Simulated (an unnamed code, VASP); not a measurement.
Two plane-wave programs on SrTe

```
CELL_PARAMETERS angstrom
4.58070 0.00000 0.00000
-2.29035 3.96700 0.00000
0.00000 0.00000 4.21375
ATOMIC_POSITIONS crystal
Sr 0.33333 0.66667 0.00000
Te 0.66667 0.33333 0.50000
```

Alike in both runs: functional PBE; k mesh 6 × 6 × 6; occupations gaussian, width 0.1 eV; no spin polarisation.

The unnamed code relaxed the structure, and its values are those at the end. VASP's run is a single point on that final structure, the one shown.

```csv
,VASP,unnamed code
version,VASP 6.6.1,unnamed code
potentials or method,"VASP PAW PBE potentials, release 64 (Sr_sv, Te), cutoff 500 eV","scalar-relativistic, plane waves, PAW"
valence electrons in the cell,16,26
```

VASP gave:

| Property | Result |
| --- | --- |
| gap on the k mesh at the Fermi level (eV) | 1.83 |
| least direct gap on the mesh (eV) | 1.83 |
| pressure (GPa) | 0.3 |

Q: What did the unnamed code give for the same quantities?

A: gap on the k mesh at the Fermi level (eV): 1.85; least direct gap on the mesh (eV): 1.85; pressure (GPa): 0.2.

With one functional, cell and mesh, what is left measures potentials, basis and numerics. VASP's potentials hold 16 valence electrons a cell and the unnamed code's 26, so a difference there can come from the potentials and not from the codes.

Spin-orbit coupling is off throughout.
